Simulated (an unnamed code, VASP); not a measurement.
# Cross-check of LaOF (P4/nmm) between VASP and the unnamed code

One calculation is typed for both programs; each brings its own data sets. How far apart do they land? The cell is taken from a series of runs on this material, whose earlier steps may have relaxed, scaled, displaced or heated it; both programs get it as it stands.

Main program and level: unnamed code; plane waves, with VASP 6.6.1 beside it; HSE06.

## Step 1: Starting point

Symmetry: P4/nmm, No. 129, tetragonal system. The conventional cell has a = 4.040 Å, b = 4.040 Å, c = 5.778 Å, α = 90.00°, β = 90.00°, γ = 90.00°. Nearest to La lie 4 O at 2.37 Å and 4 F at 2.60 Å. Nearest to O lie 4 La at 2.37 Å. Nearest to F lie 4 La at 2.60 Å. Farther neighbours and most contacts between anions are not listed.

Structure file:

```cif
data_structure
_symmetry_space_group_name_H-M 'P 1'
_symmetry_Int_Tables_number 1
_cell_length_a 4.0405
_cell_length_b 4.0405
_cell_length_c 5.7782
_cell_angle_alpha 90.000
_cell_angle_beta 90.000
_cell_angle_gamma 90.000
_cell_volume 94.33
loop_
_atom_site_label
_atom_site_type_symbol
_atom_site_fract_x
_atom_site_fract_y
_atom_site_fract_z
_atom_site_occupancy
La1 La 0.50000 0.00000 0.71610 1
La2 La 0.00000 0.50000 0.28390 1
O3 O 0.00000 0.00000 0.50000 1
O4 O 0.50000 0.50000 0.50000 1
F5 F 0.50000 0.50000 0.00000 1
F6 F 0.00000 0.00000 0.00000 1
```

## Step 2: VASP: single point, HSE06

With cell and atoms fixed, the geometry can't cause a difference; cores, projectors, grids and the points listed under the comparison can.

Lines of VASP's logs that name or quote its potential files are left out.

The run reads the wave functions of an earlier VASP run, which isn't shown here.

INCAR reads:

```
SYSTEM = LaOF
PREC = Accurate
ENCUT = 520
EDIFF = 1E-06
NELM = 100
ISMEAR = -1
SIGMA = 0.01
LREAL = .FALSE.
ALGO = Normal
LHFCALC = .TRUE.
AEXX = 0.25
GGA = PE
HFSCREEN = 0.208
LASPH = .TRUE.
NBANDS = 30
PRECFOCK = Fast
LORBIT = 11
LWAVE = .FALSE.
LCHARG = .FALSE.
KPAR = 8
ISIF = 2
```

POSCAR reads:

```
LaOF
1.0
    4.0404962749      0.0000000000      0.0000000000
    0.0000000000      4.0404962749      0.0000000000
    0.0000000000      0.0000000000      5.7781516595
La O F
2 2 2
Direct
    0.5000000000      0.0000000000      0.7161007861
    0.0000000000      0.5000000000      0.2838992139
    0.0000000000      0.0000000000      0.5000000000
    0.5000000000      0.5000000000      0.5000000000
    0.5000000000      0.5000000000      0.0000000000
    0.0000000000      0.0000000000      0.0000000000
```

KPOINTS reads:

```
Automatic mesh
0
Gamma
5 5 4
0 0 0
```

The projector-augmented-wave data sets are La, O and F (PBE family, release 64).

The run is started by

```bash
> mpirun -np 8 vasp_std
```

Numbers of over 12 decimals in the logs are rounded to 6 here.

Log:

```text
[banner, memory and clock lines left out]
running    8 mpi-ranks, on    1 nodes
 distrk:  each k-point on    1 cores,    8 groups
 distr:  one band on    1 cores,    1 groups

 POSCAR found type information on POSCAR LaO F
 POSCAR found :  3 types and       6 ions
|                                                                             |
|           W    W    AA    RRRRR   N    N  II  N    N   GGGG   !!!           |
|           W    W   A  A   R    R  NN   N  II  NN   N  G    G  !!!           |
|           W    W  A    A  R    R  N N  N  II  N N  N  G       !!!           |
|           W WW W  AAAAAA  RRRRR   N  N N  II  N  N N  G  GGG   !            |
|           WW  WW  A    A  R   R   N   NN  II  N   NN  G    G                |
|           W    W  A    A  R    R  N    N  II  N    N   GGGG   !!!           |
|                                                                             |
|     For optimal performance we recommend to set                             |
|       NCORE = 2 up to number-of-cores-per-socket                            |
|     NCORE specifies how many cores store one orbital (NPAR=cpu/NCORE).      |
|     This setting can greatly improve the performance of VASP for DFT.       |
|     The default, NCORE=1 might be grossly inefficient on modern             |
|     multi-core architectures or massively parallel machines. Do your        |
|     Unfortunately you need to use the default for GW and RPA                |
|     calculations (for HF NCORE is supported but not extensively tested      |
|     yet).                                                                   |
|                                                                             |

 LDA part: xc-table for (Slater+PW92), standard interpolation
 found WAVECAR, reading the header
 POSCAR, INCAR and KPOINTS ok, starting setup
 FFT: planning ... GRIDC
 FFT: planning ... GRID_SOFT
 FFT: planning ... GRID
 reading WAVECAR
 the WAVECAR file was read successfully
 initial charge from wavefunction
 entering main loop
       N       E                     dE             d eps       ncg     rms          rms(c)
DAV:   1    -0.548309710295E+02   -0.54831E+02   -0.30390E+00  1922   0.243E+01    0.109E+00
DAV:   2    -0.548149998625E+02    0.15971E-01   -0.14041E-01  1752   0.375E+00    0.648E-01
DAV:   3    -0.548013749645E+02    0.13625E-01   -0.77340E-02  1824   0.222E+00    0.453E-01
DAV:   4    -0.548015009657E+02   -0.12600E-03   -0.11839E-02  2104   0.885E-01    0.304E-01
DAV:   5    -0.548007974845E+02    0.70348E-03   -0.20529E-03  1688   0.306E-01    0.144E-01
DAV:   6    -0.548007587463E+02    0.38738E-04   -0.67898E-04  1936   0.186E-01    0.771E-02
DAV:   7    -0.548007166604E+02    0.42086E-04   -0.91384E-05  2056   0.781E-02    0.493E-02
DAV:   8    -0.548007109321E+02    0.57283E-05   -0.38226E-05  1864   0.414E-02    0.322E-02
DAV:   9    -0.548007106702E+02    0.26186E-06   -0.37534E-06  1128   0.205E-02
   1 F= -.54800711E+02 E0= -.54800711E+02  d E =-.138536E-15
```

OUTCAR, selected parts (step 2):

```text
ion  position               nearest neighbor table
   1  0.500  0.000  0.716-   3 2.37   4 2.37   4 2.37   3 2.37   5 2.60   5 2.60   6 2.60   6 2.60

  LATTYP: Found a simple tetragonal cell.
 ALAT       =     4.0404962749
 C/A-ratio  =     1.4300598903

 Subroutine GETGRP returns: Found 16 space group operations
 (whereof  8 operations were pure point group operations)

The static configuration has the point symmetry D_2d.
 The point group associated with its full space group is D_4h.

 Found     18 irreducible k-points:

   k-points           NKPTS =     18   k-points in BZ     NKDIM =    100   number of bands    NBANDS=     30

   dimension x,y,z NGX =    30 NGY =   30 NGZ =   48
   dimension x,y,z NGXF=    60 NGYF=   60 NGZF=   96

   ENCUT  =  520.0 eV  38.22 Ry    6.18 a.u.   7.51  7.51 10.74*2*pi/ulx,y,z

   NELECT =      48.0000    total number of electrons

 k-points in reciprocal lattice and weights: Automatic mesh
   0.00000000  0.00000000  0.00000000       0.010
   0.20000000  0.00000000  0.00000000       0.040
   0.40000000  0.00000000  0.00000000       0.040
   0.20000000  0.20000000  0.00000000       0.040
   0.40000000  0.20000000  0.00000000       0.080
   0.40000000  0.40000000  0.00000000       0.040
   0.00000000  0.00000000  0.25000000       0.020
   0.20000000  0.00000000  0.25000000       0.080
   0.40000000  0.00000000  0.25000000       0.080
[...]
0.40000000  0.20000000  0.50000000       0.080
   0.40000000  0.40000000  0.50000000       0.040

  exchange ACFDT corr.  =         0.00000000  see jH, gK, PRB 81, 115126

 average (electrostatic) potential at core
       1 -92.7216       2 -92.7216       3 -61.3731       4 -61.3731       5 -66.0951
       6 -66.0951

 E-fermi :   4.2097

 k-point     1 :       0.0000    0.0000    0.0000
  band No.  band energies     occupation
    ...
     20       2.3426      2.00000
     21       2.3426      2.00000
     22       2.5371      2.00000
     23       3.5433      2.00000
     24       3.5433      2.00000
     25      10.5721      0.00000
     26      10.7607      0.00000
     27      11.4102      0.00000
     28      11.7103      0.00000
     29      12.1471      0.00000
    ...

 k-point     2 :       0.2000    0.0000    0.0000
  band No.  band energies     occupation
    ...
     20       2.3305      2.00000
     21       2.5355      2.00000
     22       2.6010      2.00000
     23       3.2513      2.00000
     24       3.5577      2.00000
     25      10.6809      0.00000
     26      11.1946      0.00000
     27      11.6377      0.00000
     28      11.7120      0.00000
     29      12.2995      0.00000
    ...

 k-point     3 :       0.4000    0.0000    0.0000
  band No.  band energies     occupation
    ...
     20       2.3963      2.00000
     21       2.4981      2.00000
     22       2.7205      2.00000
     23       3.1809      2.00000
     24       3.5787      2.00000
     25      10.5966      0.00000
     26      11.1268      0.00000
     27      11.9251      0.00000
     28      12.1006      0.00000
     29      12.1271      0.00000
    ...

  Total        1.4073089      1.4073089      1.3770600      0.0000000      0.0000000     -0.0000000
  in kB       23.9024075     23.9024075     23.3886464      0.0000000      0.0000000     -0.0000000
  external PRESSURE =      23.7311538 kB  Pullay stress =       0.0000000 kB

  energy-cutoff  :      520.00
  volume of cell :       94.33
      direct lattice vectors                 reciprocal lattice vectors
     4.040496275  0.000000000  0.000000000     0.247494350  0.000000000  0.000000000
     0.000000000  4.040496275  0.000000000     0.000000000  0.247494350  0.000000000
     0.000000000  0.000000000  5.778151659     0.000000000  0.000000000  0.173065724

 POSITION                                       TOTAL-FORCE (eV/Angst)
 -----------------------------------------------------------------------------------
      2.02025      0.00000      4.13774         0.000000      0.000000     -0.139986
      0.00000      2.02025      1.64041         0.000000     -0.000000      0.139986
      0.00000      0.00000      2.88908         0.000000     -0.000000      0.000000
      2.02025      2.02025      2.88908         0.000000      0.000000      0.000000
      2.02025      2.02025      0.00000         0.000000     -0.000000      0.000000
      0.00000      0.00000      0.00000         0.000000      0.000000      0.000000
 -----------------------------------------------------------------------------------
    total drift:                               -0.000007      0.000001     -0.000002

  FREE ENERGIE OF THE ION-ELECTRON SYSTEM (eV)
  ---------------------------------------------------
  free  energy   TOTEN  =       -54.8007106702 eV

  energy  without entropy=      -54.8007106702  energy(sigma->0) =      -54.80071067

 total charge
# of ion       s       p       d       f       tot
--------------------------------------------------
    1        2.025   5.718   0.575   0.201   8.519
    2        2.025   5.718   0.575   0.201   8.519
    3        1.571   3.513   0.000   0.000   5.085
    4        1.571   3.513   0.000   0.000   5.085
    5        1.744   4.406   0.000   0.000   6.151
    6        1.744   4.406   0.000   0.000   6.151
--------------------------------------------------
tot         10.681  27.276   1.150   0.402  39.508

[... 3 further parts left out ...]
```

The gap is read on the k-mesh alone, so it is an upper bound where the band edges lie off the mesh. The PAW data sets were made with PBE, which is usual practice but a small mismatch for other functionals.

(Part 1 of 2 ends here.)

[Lines on the potential files, build, host, timing and source positions are cut from VASP's logs without a mark.]

[Logs are printed without paths, hosts, clocks, repeated set-up lines and the standing remarks that a program may print on its own settings, such as how far it seeks lower states.]

[Hosts, paths, dates, database ids (printed as entryN), source tags and the programs' standing remarks are cut or masked in the printed files.]

[VASP runs that did not converge can be left out without a line of their own.]
